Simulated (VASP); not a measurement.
# YCoO3 (P1) in VASP: single point with PBE+U

Aim: the single point of YCoO3 with PBE+U.

Everything below comes from runs of VASP 6.6.1. Logs are shortened: lines on timing, memory, paths and dates and some standing lists are left out, and cuts for length are marked.

### Step 1. The cell of the first run

The typed cell holds 5 atoms: a = 3.728 Å, b = 3.728 Å, c = 3.728 Å, α = 90.00°, β = 90.00°, γ = 90.00°.

The cell comes from a database or a generator and needn't be the stable form of this composition.

### Step 2. Single point, PBE+U (all atoms moved at random, sigma 0.15 Å a component)

INCAR reads:

```
PREC = Accurate ; ENCUT = 520
EDIFF = 1E-6 ; ISMEAR = 0
SIGMA = 0.05 ; LREAL = False
LASPH = True ; NELM = 150
ALGO = Fast ; ISIF = 2
LWAVE = False ; LCHARG = False
LMAXMIX = 4 ; LDAU = True
LDAUTYPE = 2 ; LDAUL = -1 2 -1
LDAUU = 0 3.32 0 ; LDAUJ = 0 0 0
LDAUPRINT = 1 ; GGA = PE
NBANDS = 27
```

KPOINTS reads:

```
regular mesh
0
Gamma
  8 8 8
```

POSCAR reads:

```
YCoO3
1.0
    3.7276409705      0.0000000000      0.0000000000
    0.0000000000      3.7276409705      0.0000000000
    0.0000000000      0.0000000000      3.7276409705
Y Co O
1 1 3
Direct
    0.1127758306     -0.0522438946      0.0449182776
    0.4758315463      0.5372873366      0.5304038116
    0.4419450223      0.5112304488     -0.0472845089
    0.4596848519      0.0093807785      0.4177594836
    0.0097627489      0.4943453307      0.5542029361
```

Potentials or basis: VASP PAW PBE potentials, release 64 (Y_sv, Co, O).

The run is started by

```console
cat potpaw_PBE.64/Y_sv/POTCAR potpaw_PBE.64/Co/POTCAR potpaw_PBE.64/O/POTCAR > POTCAR
mpirun -np 1 vasp_std > vasp.out
```

OUTCAR:

```text
PREC = Accurate
   ENCUT = 520
   EDIFF = 1E-6
   ISMEAR = 0
   LREAL = False
   LASPH = True
   NELM = 150
   ISIF = 2
   GGA = PE

 ion  position               nearest neighbor table
   1  0.113  0.948  0.045-   4 1.91   3 2.07   3 2.46   5 2.52   5 2.57   4 2.68   2 2.73   5 2.76
                             2 2.80   5 2.81   4 2.81   3 3.00   2 3.15   2 3.22   2 3.35   2 3.41
   2  0.476  0.537  0.530-   3 1.58   5 1.75   4 1.81   5 2.00   4 2.01   3 2.16   1 2.73   1 2.80
                             1 3.15   1 3.22   1 3.35   1 3.41   1 3.71
   3  0.442  0.511  0.953-   2 1.58   1 2.07   2 2.16   1 2.46   1 3.00
   4  0.460  0.009  0.418-   2 1.81   1 1.91   2 2.01   1 2.68   1 2.81
   5  0.010  0.494  0.554-   2 1.75   2 2.00   1 2.52   1 2.57   1 2.76   1 2.81

  LATTYP: Found a simple cubic cell.
 ALAT       =     3.7276409705

  Lattice vectors:

 A1 = (   3.7276409705,   0.0000000000,   0.0000000000)
 A2 = (   0.0000000000,   3.7276409705,   0.0000000000)
 A3 = (   0.0000000000,   0.0000000000,   3.7276409705)

Analysis of symmetry for initial positions (statically):
=====================================================================
 Subroutine PRICEL returns:
 Original cell was already a primitive cell.

 Routine SETGRP: Setting up the symmetry group for a
 simple cubic supercell.

 Subroutine GETGRP returns: Found  1 space group operations
 (whereof  1 operations were pure point group operations)
 out of a pool of 48 trial point group operations.

The static configuration has the point symmetry C_1 .

Analysis of symmetry for dynamics (positions and initial velocities):
=====================================================================
 Subroutine PRICEL returns:
 Original cell was already a primitive cell.

 Routine SETGRP: Setting up the symmetry group for a
 simple cubic supercell.

 Subroutine GETGRP returns: Found  1 space group operations
 (whereof  1 operations were pure point group operations)
 out of a pool of 48 trial point group operations.

The dynamic configuration has the point symmetry C_1 .

 Subroutine INISYM returns: Found  1 space group operations
 (whereof  1 operations are pure point group operations),
 and found     1 'primitive' translations

----------------------------------------------------------------------------------------

                                     Primitive cell

  volume of cell :      51.7967

  direct lattice vectors                    reciprocal lattice vectors
     3.727640970  0.000000000  0.000000000     0.268266179  0.000000000  0.000000000
     0.000000000  3.727640970  0.000000000     0.000000000  0.268266179  0.000000000
     0.000000000  0.000000000  3.727640970     0.000000000  0.000000000  0.268266179

  length of vectors
     3.727640970  3.727640970  3.727640970     0.268266179  0.268266179  0.268266179

  position of ions in fractional coordinates (direct lattice)
     0.112775831  0.947756105  0.044918278
     0.475831546  0.537287337  0.530403812
     0.441945022  0.511230449  0.952715491
     0.459684852  0.009380779  0.417759484
     0.009762749  0.494345331  0.554202936

  ion indices of the primitive-cell ions
   primitive index   ion index
                 1           1
                 2           2
                 3           3
                 4           4
                 5           5

----------------------------------------------------------------------------------------

 KPOINTS: regular mesh

Automatic generation of k-mesh.
 Grid dimensions read from file:
 generate k-points for:    8    8    8

 Generating k-lattice:

  Cartesian coordinates                     Fractional coordinates (reciprocal lattice)
     0.033533272  0.000000000  0.000000000     0.125000000  0.000000000  0.000000000
     0.000000000  0.033533272  0.000000000     0.000000000  0.125000000  0.000000000
     0.000000000  0.000000000  0.033533272     0.000000000  0.000000000  0.125000000

  Length of vectors
     0.033533272  0.033533272  0.033533272

  Shift w.r.t. Gamma in fractional coordinates (k-lattice)
     0.000000000  0.000000000  0.000000000

 Subroutine IBZKPT returns following result:
 ===========================================

 Found    260 irreducible k-points:

 Following reciprocal coordinates:
            Coordinates               Weight
  0.000000  0.000000  0.000000      1.000000
  0.125000  0.000000  0.000000      2.000000
  0.000000  0.125000  0.000000      2.000000
  0.000000  0.000000  0.125000      2.000000
  0.250000  0.000000  0.000000      2.000000
  0.000000  0.250000  0.000000      2.000000
[... 16 lines left out ...]
 -0.125000  0.250000  0.000000      2.000000
 -0.250000  0.000000  0.125000      2.000000
 [... further k-points ...]
   k-points           NKPTS =    260   k-points in BZ     NKDIM =    260   number of bands    NBANDS=     27
   number of dos      NEDOS =    301   number of ions     NIONS =      5
   total plane-waves  NPLWV =  21952
   dimension x,y,z NGX =    28 NGY =   28 NGZ =   28
   dimension x,y,z NGXF=    56 NGYF=   56 NGZF=   56
   ions per type =               1   1   3
   NGX,Y,Z   is equivalent  to a cutoff of  12.49, 12.49, 12.49 a.u.
   NGXF,Y,Z  is equivalent  to a cutoff of  24.97, 24.97, 24.97 a.u.
 SYSTEM =  unknown system
   PREC   = accura    normal or accurate (medium, high low for compatibility)
   ISTART =      0    job   : 0-new  1-cont  2-samecut
   ICHARG =      2    charge: 1-file 2-atom 10-const
   ISPIN  =      1    spin polarized calculation?
   LNONCOLLINEAR =      F non collinear calculations
   LSORBIT =      F    spin-orbit coupling
   LASPH  =      T    aspherical Exc in radial PAW
   ENCUT  =  520.0 eV  38.22 Ry    6.18 a.u.   6.93  6.93  6.93*2*pi/ulx,y,z
   NELM   =    150;   NELMIN=  2; NELMDL= -5     # of ELM steps
   EDIFF  = 0.1E-05   stopping-criterion for ELM
   LREAL  =      F    real-space projection
   EDIFFG = 0.1E-04   stopping-criterion for IOM
   NSW    =      0    number of steps for IOM
   IBRION =     -1    ionic relax: 0-MD 1-quasi-New 2-CG
   NFREE  =      0    steps in history (QN), initial steepest desc. (CG)
   ISIF   =      2    stress and relaxation
   ISYM   =      2    0-nonsym 1-usesym 2-fastsym
   POTIM  = 0.5000    time-step for ionic-motion
   TEBEG  =    0.0;   TEEND  =   0.0 temperature during run
   PSTRESS=    0.0 pullay stress
   NELECT =      38.0000    total number of electrons
   NUPDOWN=      -1.0000    fix difference up-down
   EMIN   =  10.00;   EMAX   =-10.00  energy-range for DOS
   EFERMI =   0.00;   METHOD = LEGACY
   ISMEAR =     0;   SIGMA  =   0.05  broadening in eV -4-tet -1-fermi 0-gaus
   EFERMI_NEDOS =   21; number of points for ismear=-14 and -15
   IALGO  =     68    algorithm
   IMIX   =      4    mixing-type and parameters
     AMIX     =   0.40;   BMIX     =  1.00
     AMIX_MAG =   1.60;   BMIX_MAG =  1.00
  volume/ion in A,a.u.               =      10.36        69.91
  Fermi-wavevector in a.u.,A,eV,Ry     =   1.476506  2.790192 29.661662  2.180071
  Thomas-Fermi vector in A             =   2.591025
   LORBIT       =      0    0 simple, 1 ext, 2 COOP (PROOUT), +10 PAW based schemes
 LDA+U is selected, type is set to LDAUTYPE =  2
   angular momentum for each species LDAUL =    -1    2   -1
   U (eV)           for each species LDAUU =   0.0  3.3  0.0
   J (eV)           for each species LDAUJ =   0.0  0.0  0.0
   GGA     = PE    functional components
   LHFCALC =     F    Hartree Fock is set to
   AEXX    =    0.0000 exact exchange contribution
   IVDW    =     0    specifies the selected vdW correction
   LEPSILON=     F    determine dielectric tensor
   LRPA    =     F    only Hartree local field effects (RPA)
 non-spin polarized calculation
 RMM-DIIS sequential band-by-band and
 Gauss-broadening in eV      SIGMA  =   0.05
  energy-cutoff  :      520.00
  volume of cell :       51.80
 maximum number of plane-waves:      1410
   NGX = 13   NGY = 13   NGZ = 13

atom =   2  type =  2  l = 2

 onsite density matrix

spin component  1

  0.9775 -0.0052  0.0107 -0.0018 -0.0198
 -0.0052  0.9701 -0.0231  0.0035 -0.0470
  0.0107 -0.0231  0.4903  0.0308 -0.0149
 -0.0018  0.0035  0.0308  0.9828 -0.0081
 -0.0198 -0.0470 -0.0149 -0.0081  0.4175

spin component  2

  0.9775 -0.0052  0.0107 -0.0018 -0.0198
 -0.0052  0.9701 -0.0231  0.0035 -0.0470
  0.0107 -0.0231  0.4903  0.0308 -0.0149
 -0.0018  0.0035  0.0308  0.9828 -0.0081
 -0.0198 -0.0470 -0.0149 -0.0081  0.4175

 occupancies and eigenvectors

  o =  0.4094  v = -0.0310 -0.0903 -0.2008 -0.0025 -0.9750  0.0000  0.0000  0.0000  0.0000  0.0000      0.0000  0.0000  0.0000  0.0000  0.0000  0.0000  0.0000  0.0000  0.0000  0.0000
  o =  0.4094  v =  0.0000  0.0000  0.0000  0.0000  0.0000 -0.0310 -0.0903 -0.2008 -0.0025 -0.9750      0.0000  0.0000  0.0000  0.0000  0.0000  0.0000  0.0000  0.0000  0.0000  0.0000
  o =  0.4904  v =  0.0297 -0.0274 -0.9763  0.0647  0.2025  0.0000  0.0000  0.0000  0.0000  0.0000      0.0000  0.0000  0.0000  0.0000  0.0000  0.0000  0.0000  0.0000  0.0000  0.0000
  o =  0.4904  v =  0.0000  0.0000  0.0000  0.0000  0.0000  0.0297 -0.0274 -0.9763  0.0647  0.2025      0.0000  0.0000  0.0000  0.0000  0.0000  0.0000  0.0000  0.0000  0.0000  0.0000
  o =  0.9721  v =  0.0000  0.0000  0.0000  0.0000  0.0000 -0.5174 -0.8380  0.0354  0.1459  0.0864      0.0000  0.0000  0.0000  0.0000  0.0000  0.0000  0.0000  0.0000  0.0000  0.0000
  o =  0.9721  v = -0.5174 -0.8380  0.0354  0.1459  0.0864  0.0000  0.0000  0.0000  0.0000  0.0000      0.0000  0.0000  0.0000  0.0000  0.0000  0.0000  0.0000  0.0000  0.0000  0.0000
  o =  0.9801  v =  0.8100 -0.4286  0.0628  0.3952  0.0000  0.0000  0.0000  0.0000  0.0000  0.0000      0.0000  0.0000  0.0000  0.0000  0.0000  0.0000  0.0000  0.0000  0.0000  0.0000
  o =  0.9801  v =  0.0000  0.0000  0.0000  0.0000  0.0000  0.8100 -0.4286  0.0628  0.3952  0.0000      0.0000  0.0000  0.0000  0.0000  0.0000  0.0000  0.0000  0.0000  0.0000  0.0000
  o =  0.9860  v =  0.2726 -0.3242 -0.0361 -0.9046  0.0311  0.0000  0.0000  0.0000  0.0000  0.0000      0.0000  0.0000  0.0000  0.0000  0.0000  0.0000  0.0000  0.0000  0.0000  0.0000
  o =  0.9860  v =  0.0000  0.0000  0.0000  0.0000  0.0000  0.2726 -0.3242 -0.0361 -0.9046  0.0311      0.0000  0.0000  0.0000  0.0000  0.0000  0.0000  0.0000  0.0000  0.0000  0.0000

 number of electron      38.0000009 magnetization

 Free energy of the ion-electron system (eV)
  ---------------------------------------------------
  ext. energy  EPLUGINS =         0.00000000
  ---------------------------------------------------
  free energy    TOTEN  =       -34.14396138 eV

  energy without entropy =      -34.14396138  energy(sigma->0) =      -34.14396138

 E-fermi :   5.8443     XC(G=0): -11.8619

 val. band max:        5.6038742280   @ k =   0.5000   0.0000   0.0000
 cond. band min:       6.4659708333   @ k =   0.0000   0.5000   0.0000
 fundamental gap:      0.8620966053
 Fermi energy:         5.8442858375

 k-point     1 :       0.0000    0.0000    0.0000
  band No.  band energies     occupation
      1     -35.5328      2.00000
      2     -16.7286      2.00000
      3     -16.0156      2.00000
      4     -15.4755      2.00000
      5     -13.2845      2.00000
      6     -11.8936      2.00000
[... 19 lines left out ...]
     26      12.4080      0.00000
     27      13.3881      0.00000

 k-point     2 :       0.1250    0.0000    0.0000
  band No.  band energies     occupation
      1     -35.5300      2.00000
      2     -16.7847      2.00000
      3     -16.0126      2.00000
      4     -15.4810      2.00000
      5     -13.1827      2.00000
      6     -11.9017      2.00000
[... 19 lines left out ...]
     26      12.5700      0.00000
     27      13.5633      0.00000

 k-point     3 :       0.0000    0.1250    0.0000
  band No.  band energies     occupation
      1     -35.5297      2.00000
      2     -16.7203      2.00000
      3     -16.1111      2.00000
      4     -15.5100      2.00000
      5     -13.1163      2.00000
      6     -11.8737      2.00000
[... 594 lines left out ...]
      1     -35.5192      2.00000
      2     -16.7514      2.00000
      3     -16.3323      2.00000
      4     -15.5413      2.00000
      5     -12.6648      2.00000
      6     -11.8538      2.00000
[... 19 lines left out ...]
     26      13.0902      0.00000
     27      14.0913      0.00000

 k-point    24 :      -0.2500    0.0000    0.1250
  band No.  band energies     occupation
      1     -35.5202      2.00000
      2     -16.9128      2.00000
      3     -16.0554      2.00000
      4     -15.5059      2.00000
      5     -12.8412      2.00000
      6     -11.9253      2.00000
[... 19 lines left out ...]
     26      12.8818      0.00000
     27      13.7621      0.00000

 [... further k-points ...]

------------------------ aborting loop because EDIFF is reached ----------------------------------------

  FORCE on cell =-STRESS in cart. coord.  units (eV):
  Direction    XX          YY          ZZ          XY          YZ          ZX
  --------------------------------------------------------------------------------------
  -------------------------------------------------------------------------------------
  Total       11.9561780      4.3860463     18.3157213     -2.4643898      0.5644580      5.3912639
  in kB      369.8287973    135.6692947    566.5423487    -76.2285663     17.4598292    166.7627100
  external PRESSURE =     357.3468136 kB  Pullay stress =       0.0000000 kB

 VOLUME and BASIS-vectors are now :
 -----------------------------------------------------------------------------
  energy-cutoff  :      520.00
  volume of cell :       51.80
      direct lattice vectors                 reciprocal lattice vectors
     3.727640970  0.000000000  0.000000000     0.268266179  0.000000000  0.000000000
     0.000000000  3.727640970  0.000000000     0.000000000  0.268266179  0.000000000
     0.000000000  0.000000000  3.727640970     0.000000000  0.000000000  0.268266179

 POSITION                                       TOTAL-FORCE (eV/Angst)
 -----------------------------------------------------------------------------------
      0.42039      3.53289      0.16744        -5.578535      1.958071     -3.169859
      1.77373      2.00281      1.97715         3.432092     -1.550960     -8.085620
      1.64741      1.90568      3.55138         1.590991     -1.694539      8.481429
      1.71354      0.03497      1.55726         3.680270      1.098057      4.096792
      0.03639      1.84274      2.06587        -3.124818      0.189370     -1.322741
 -----------------------------------------------------------------------------------
    total drift:                                0.000914     -0.001197      0.001779

  FREE ENERGIE OF THE ION-ELECTRON SYSTEM (eV)
  ---------------------------------------------------
  free  energy   TOTEN  =       -34.1439613762 eV

  energy  without entropy=      -34.1439613762  energy(sigma->0) =      -34.14396138
```

It took 3.5 min on 1 thread of Intel Xeon 6975P-C (Granite Rapids), shared host; peak memory 0.47 GiB.

What came out:

```yaml
Free_energy: -34.1440 eV
Pressure: 35.7 GPa
Largest_force: 8.920 eV/Å
Band_gap_on_the_k_mesh: 0.86 eV, indirect (least direct gap 1.02 eV)
```

Forces on the atoms (eV/Å):
```
Y   -5.579  1.958 -3.170
Co   3.432 -1.551 -8.086
O    1.591 -1.695  8.481
O    3.680  1.098  4.097
O   -3.125  0.189 -1.323
```

Stress tensor (GPa, compression positive):
```
36.98 -7.62 16.68
-7.62 13.57  1.75
16.68  1.75 56.65
```

Levels at points of the mesh, in eV from the valence-band top:
```tsv
k point	band 17	band 18	band 19	band 20	band 21	band 22
(0.00, 0.00, 0.00)	-1.43	-0.97	-0.04	0.99	1.32	4.15
(0.50, 0.00, 0.00)	-0.41	-0.29	0.00	1.24	2.69	5.50
(0.00, 0.50, 0.00)	-1.44	-0.77	-0.53	0.86	1.91	4.59
(0.00, 0.00, 0.50)	-1.10	-0.37	-0.04	0.97	2.73	5.02
(0.50, 0.50, 0.00)	-0.75	-0.63	-0.38	0.92	4.10	5.14
(0.00, 0.50, 0.50)	-0.90	-0.50	-0.27	1.54	3.52	5.27
(0.50, 0.00, 0.50)	-0.58	-0.22	-0.19	1.59	4.62	5.00
(0.50, 0.50, 0.50)	-0.44	-0.42	-0.26	2.95	4.65	5.22
```

Eigenvalues of the final occupation matrices:
| site | spin | trace | eigenvalues |
| --- | --- | --- | --- |
| site 2 d | 1 | 3.84 | 0.41 0.49 0.97 0.98 0.99 |
| site 2 d | 2 | 3.84 | 0.41 0.49 0.97 0.98 0.99 |

Caveat: the pressure on the cell as given is tens of GPa; forces of over 1 eV/Å show positions far from the minimum, so gaps and moduli don't describe the material at rest. Spin polarisation is off, so any magnetic state and its effect on volume and gap are missing.
